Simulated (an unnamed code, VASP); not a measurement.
# Ti3Sb: VASP beside the unnamed code

Wanted: the spread between two codes on one cell, functional and k mesh. The cell is taken from a series of runs on this material, whose earlier steps may have relaxed, scaled, displaced or heated it; both programs get it as it stands.

Main program and level: unnamed code; plane waves, with VASP 6.6.1 beside it; PBE.

## (1) Set-up

The structure is cubic, space group Pm-3n (No. 223). The conventional cell has a = 5.218 Å, b = 5.218 Å, c = 5.218 Å, α = 90.00°, β = 90.00°, γ = 90.00°. Nearest to Ti lie 2 Ti at 2.61 Å and 4 Sb at 2.92 Å. Sb has 12 Ti at 2.92 Å nearest. Farther neighbours are not listed.

## (2) the unnamed code: relaxation of cell and atoms, PBE

The unnamed code runs on its default PAW (the set named soft_2) files.

The relaxed volume is the usual yardstick between codes: in a stiff, nearly cubic crystal its relative difference is about their pressure difference at one cell divided by the bulk modulus.

Input file input.yaml:

```yaml
crystal:
  lattice:
    - [5.2183, 0.0, 0.0]
    - [0.0, 5.2183, 0.0]
    - [0.0, 0.0, 5.2183]
  atoms:
    - { symbol: Ti, position: [0.0, 0.5, 0.25] }
    - { symbol: Ti, position: [0.0, 0.5, 0.75] }
    - { symbol: Ti, position: [0.25, 0.0, 0.5] }
    - { symbol: Ti, position: [0.75, 0.0, 0.5] }
    - { symbol: Ti, position: [0.5, 0.75, 0.0] }
    - { symbol: Ti, position: [0.5, 0.25, 0.0] }
    - { symbol: Sb, position: [0.0, 0.0, 0.0] }
    - { symbol: Sb, position: [0.5, 0.5, 0.5] }
kpoints:
  mp_grid: { grid: [6, 6, 6] }
hamiltonian:
  xc: pbe
scf:
  occupations: { method: gaussian, width: 0.1 }
output:
  forces: true
  stress: true
  eigenvalues: true
relax:
  adjacent_minimum: "off"
  f_tol: 0.005
  max_steps: 60
  cell: { stress_tol: 0.03 }
```

On the command line:

```sh
dft run input.yaml --threads 8 --pin off --max-ram 16384MiB --backend cpu --events-out ev --progress --plain --runs-dir out
```

Numbers of over 12 decimals in the logs are rounded to 6 here.

The program printed:

```text
Engine: dft, aarch64-unknown-linux-gnu
Pseudopotentials: kind: paw
Pseudopotential: Ti, paw, valence charge 12, recommended cutoff 420 eV (normal), Ti.paw
Pseudopotential: Sb, paw, valence charge 15, recommended cutoff 420 eV (normal), Sb.paw
Functional definition: PBE
  parameter kappa = 0.804
  parameter beta = 0.066725
  exchange = pbe_x(kappa = kappa, mu = beta*pi^2/3)
  correlation = pbe_c(beta = beta)
Crystal: 8 atoms, lattice volume = 142.098 Å³
Basis set: ecut = 420 eV, 2801 PW (Γ), exchange–correlation on 72×72×72 points (8 copies of the dense FFT grid, shifted against one another)
Bands: 62, of which v1, the nominal top of the filled ones, is band 51 counted from 1 (50 counted from 0)
Symmetry: 48 space group operations
Space group: Pm-3n (ITA 223), of the structure as read, at distance tolerance 5.2e-5 Å
k-points: 20 of 216
Non-local potential: Ti, projectors of the file, l = 0: 3, l = 1: 2, l = 2: 3, l = 3: 1
Non-local potential: Sb, projectors of the file, l = 0: 2, l = 1: 2, l = 2: 2, l = 3: 2
PAW form: soft (Blöchl's): semilocal exchange-correlation on the pseudo side does not see the compensation charge
PAW one-centre angular grid: Ti, 590 points (default); XC on 64 Gauss nodes
PAW one-centre angular grid: Sb, 590 points (default); XC on 64 Gauss nodes
Initial density: superposition of atomic densities (neutral atoms: chi_scale 0, normalization atom), corrected by the library's trained network
Initial wavefunctions: pseudopotential atomic-orbital guess
Functional: x = pbe(κ = 0.804, μ = 0.219515), c = pbe(β = 0.066725)
SCF iter   1: F=—  HF=-27970.057555 eV  |F-HF|=—  |Δ(HF+E_count)|=         —  Δρ=4.57e-3  dr2=1.51e-2  ethr=1.77e-3  ⟨swp⟩=7.2  Hψ=5201  notcnv=0
preconditioner: auto → Kerker (q_TF=auto, 2.582 Å⁻¹)  [metal: Δε(μ)=0.012 eV  Ē_g=4.360 eV  σ=0.100 eV  W_gap=0.07  n_scr=32 (ndim 8)  ℏωp=18.2 eV  f_vac=0.000  D(μ)=15.08/eV (n_scr^D=202)]
SCF iter   2: F=—  HF=-27970.053092 eV  |F-HF|=—  |Δ(HF+E_count)|=   4.46e-3  Δρ=1.62e-3  dr2=1.85e-3  ethr=1.48e-5  ⟨swp⟩=2.0  Hψ=1631  notcnv=0
SCF iter   3: F=—  HF=-27970.052970 eV  |F-HF|=—  |Δ(HF+E_count)|=   1.22e-4  Δρ=4.20e-4  dr2=1.23e-4  ethr=1.81e-6  ⟨swp⟩=2.1  Hψ=2116  notcnv=0
SCF iter   4: F=—  HF=-27970.053029 eV  |F-HF|=—  |Δ(HF+E_count)|=   5.95e-5  Δρ=1.82e-4  dr2=2.40e-5  ethr=1.21e-7  ⟨swp⟩=2.0  Hψ=1357  notcnv=0
SCF iter   5: F=—  HF=-27970.053043 eV  |F-HF|=—  |Δ(HF+E_count)|=   1.39e-5  Δρ=1.88e-5  dr2=3.69e-7  ethr=2.35e-8  ⟨swp⟩=2.0  Hψ=1405  notcnv=0
SCF iter   6: F=-27970.053043 eV  HF=-27970.053043 eV  |F-HF|=1.84e-8  |Δ(HF+E_count)|=   1.03e-7  Δρ=4.95e-6  dr2=3.43e-8  ethr=9.80e-11  ⟨swp⟩=9.8  Hψ=4805  notcnv=0
SCF 1 converged in 6 iterations: F = -27970.053043 eV  dr2 = 3.43e-8
  greatest PAW one-centre occupation: 0.999 electrons in one spin orbital (limit 2), on the Ti atom at site 5 (counted from 0), in its partial waves of l = 0
relax step   1: F+E_penalty+E_count = -27970.05304348 eV  Δ(F+E_penalty+E_count) = +0.000e0 eV  max|allowed force component| = 1.102e-17 eV/Å  Δτ_max = 0.0000 Å  P = +0.070 GPa  Ω = 142.098 Å³  (6 SCF iters, dr2 threshold 1.00e-7 eV, accepted)
[...]
relax step   3: F+E_penalty+E_count = -27970.05304583 eV  Δ(F+E_penalty+E_count) = -2.352e-6 eV  max|allowed force component| = 1.865e-17 eV/Å  Δτ_max = 0.0000 Å  P = -0.000 GPa  Ω = 142.182 Å³  energy of the carried Pulay correction = -1.590e-5 eV  (6 SCF iters, accepted)
[...]
relax step   4: F+E_penalty+E_count = -27970.05306756 eV  Δ(F+E_penalty+E_count) = -2.173e-5 eV  max|allowed force component| = 4.395e-17 eV/Å  Δτ_max = 0.0000 Å  P = -0.000 GPa  Ω = 142.182 Å³  stress off target by 3.76e-4 GPa  SCF on the basis re-selected at this cell (its energy is not comparable with the rows above)  (9 SCF iters)
basis re-selected at this cell: Δ(F+E_penalty+E_count) = -2.173e-5 eV, ΔP = -0.000 GPa vs the last step (what re-selecting the basis moved, of the pressure what is left beyond the Pulay correction that the steps carried, after the strain that the cell walked since its last selection, with what the two solves' SCF thresholds leave and, on support functions, any second-order correction that the steps lacked; it is no m [...]
SCF converged after 9 iterations
Free energy (F): -27970.053068 eV
Harris-Foulkes:  -27970.053068 eV  (|F-HF|=3.64e-12)
Internal energy: -27969.976159 eV  (E = F + TS)
E sigma→0 (E₀):  -27970.014614 eV
Entropy (-TS):   -0.076908 eV (-9.614 meV/atom)
Fermi energy:    14.503188 eV
--- Per-component energies (eV) ---
  E_band       = -1063.808569
  E_kinetic    = 2060.801994
  E_local      = -7269.460884  (includes V_loc(G=0)·N_el)
  E_nonlocal   = 783.714551
  E_hartree    = 3161.546412
  E_xc         = -866.101863
  E_vxc        = -930.658922  (∫ρ·V_xc dr)
  E_paw        = -15446.531708  (= ΣΔE_a)
  E_vpaw       = -2031.298823  (= ΣTr[D̂ρ^β])
  E_aug_tail   = 0.000688  (compensation charges beyond the density's cutoff)
  E_ewald      = -10393.945348
  E_smearing   = -0.076908  (= −TS)
  E_closure    = -0.000000  (closes the sum)
  Σ components = -27970.053068   (vs F -27970.053068, Δ=0.00e0)
--- Forces (eV/Å), atoms counted from 1 ---
  atom   1  Ti     0.00000000     0.00000000    -0.00000000
  atom   2  Ti    -0.00000000    -0.00000000     0.00000000
  atom   3  Ti    -0.00000000     0.00000000    -0.00000000
  atom   4  Ti     0.00000000    -0.00000000     0.00000000
  atom   5  Ti    -0.00000000     0.00000000    -0.00000000
  atom   6  Ti     0.00000000    -0.00000000     0.00000000
  atom   7  Sb    -0.00000000     0.00000000     0.00000000
  atom   8  Sb    -0.00000000     0.00000000     0.00000000
  max |Σ_I F_I| component: 1.82e-17 eV/Å
--- Stress (GPa, compression-positive) ---
       -0.000376       0.000000       0.000000
        0.000000      -0.000376       0.000000
        0.000000       0.000000      -0.000376
  P = ⅓ Tr σ = -0.0004 GPa (-0.004 kbar)
--- Band table (eV; the first three rows and the last of 20) ---
  k-point 0: bands = [... 47 lower, 13.2156, 13.9730, 14.2545, 14.2545, 14.2545, 14.8148, 14.8148, 15.7905, ... 7 higher]
  k-point 1: bands = [... 47 lower, 13.4412, 14.0059, 14.2492, 14.2492, 14.2547, 14.7944, 14.7973, 16.1276, ... 7 higher]
  k-point 2: bands = [... 47 lower, 13.6765, 14.0893, 14.1863, 14.1863, 14.2391, 14.5391, 14.6398, 15.7503, ... 7 higher]
  k-point 19: bands = [... 47 lower, 13.7648, 14.8084, 14.8084, 14.8084, 14.8084, 14.8084, 14.8084, 14.9530, ... 7 higher]
--- Relaxed structure (3 steps of the walk, 2 accepted, 1 SCFs on fresh bases) ---
  F+E_penalty+E_count = -27970.05306756 eV   max|allowed force component| = 4.395e-17 eV/Å   (the final SCF, on the basis selected at the relaxed cell)
  cell:  # Å, volume = 142.1816 Å³
    - [5.219326, 0, 0.0]
    - [0, 5.219326, 0.0]
    - [0, 0.0, 5.219326]
  atoms:
    - { symbol: Ti, position: [0, 0.5, 0.25] }
    - { symbol: Ti, position: [0, 0.5, 0.750000] }
    - { symbol: Ti, position: [0.25, 0, 0.5] }
    - { symbol: Ti, position: [0.750000, 0, 0.5] }
    - { symbol: Ti, position: [0.5, 0.750000, 0] }
    - { symbol: Ti, position: [0.5, 0.25, 0] }
    - { symbol: Sb, position: [0, 0, 0] }
    - { symbol: Sb, position: [0.5, 0.5, 0.5] }
```

The job ended after 6.5 s (8 threads of Arm Neoverse V2, shared host; peak memory 0.81 GiB).

Reading the cycles: dr2 is the Hartree energy of the density residual (eV), the measure of convergence; HF is the Harris–Foulkes estimate of the energy, which meets the free energy F at convergence.

(Part 1 of 2 ends here.)

[Lines on the potential files, build, host, timing and source positions are cut from VASP's logs without a mark.]

[Logs are printed without paths, hosts, clocks, repeated set-up lines and the standing remarks that a program may print on its own settings, such as how far it seeks lower states.]

[Hosts, paths, dates, database ids (printed as entryN), source tags and the programs' standing remarks are cut or masked in the printed files.]

[VASP runs that did not converge can be left out without a line of their own.]
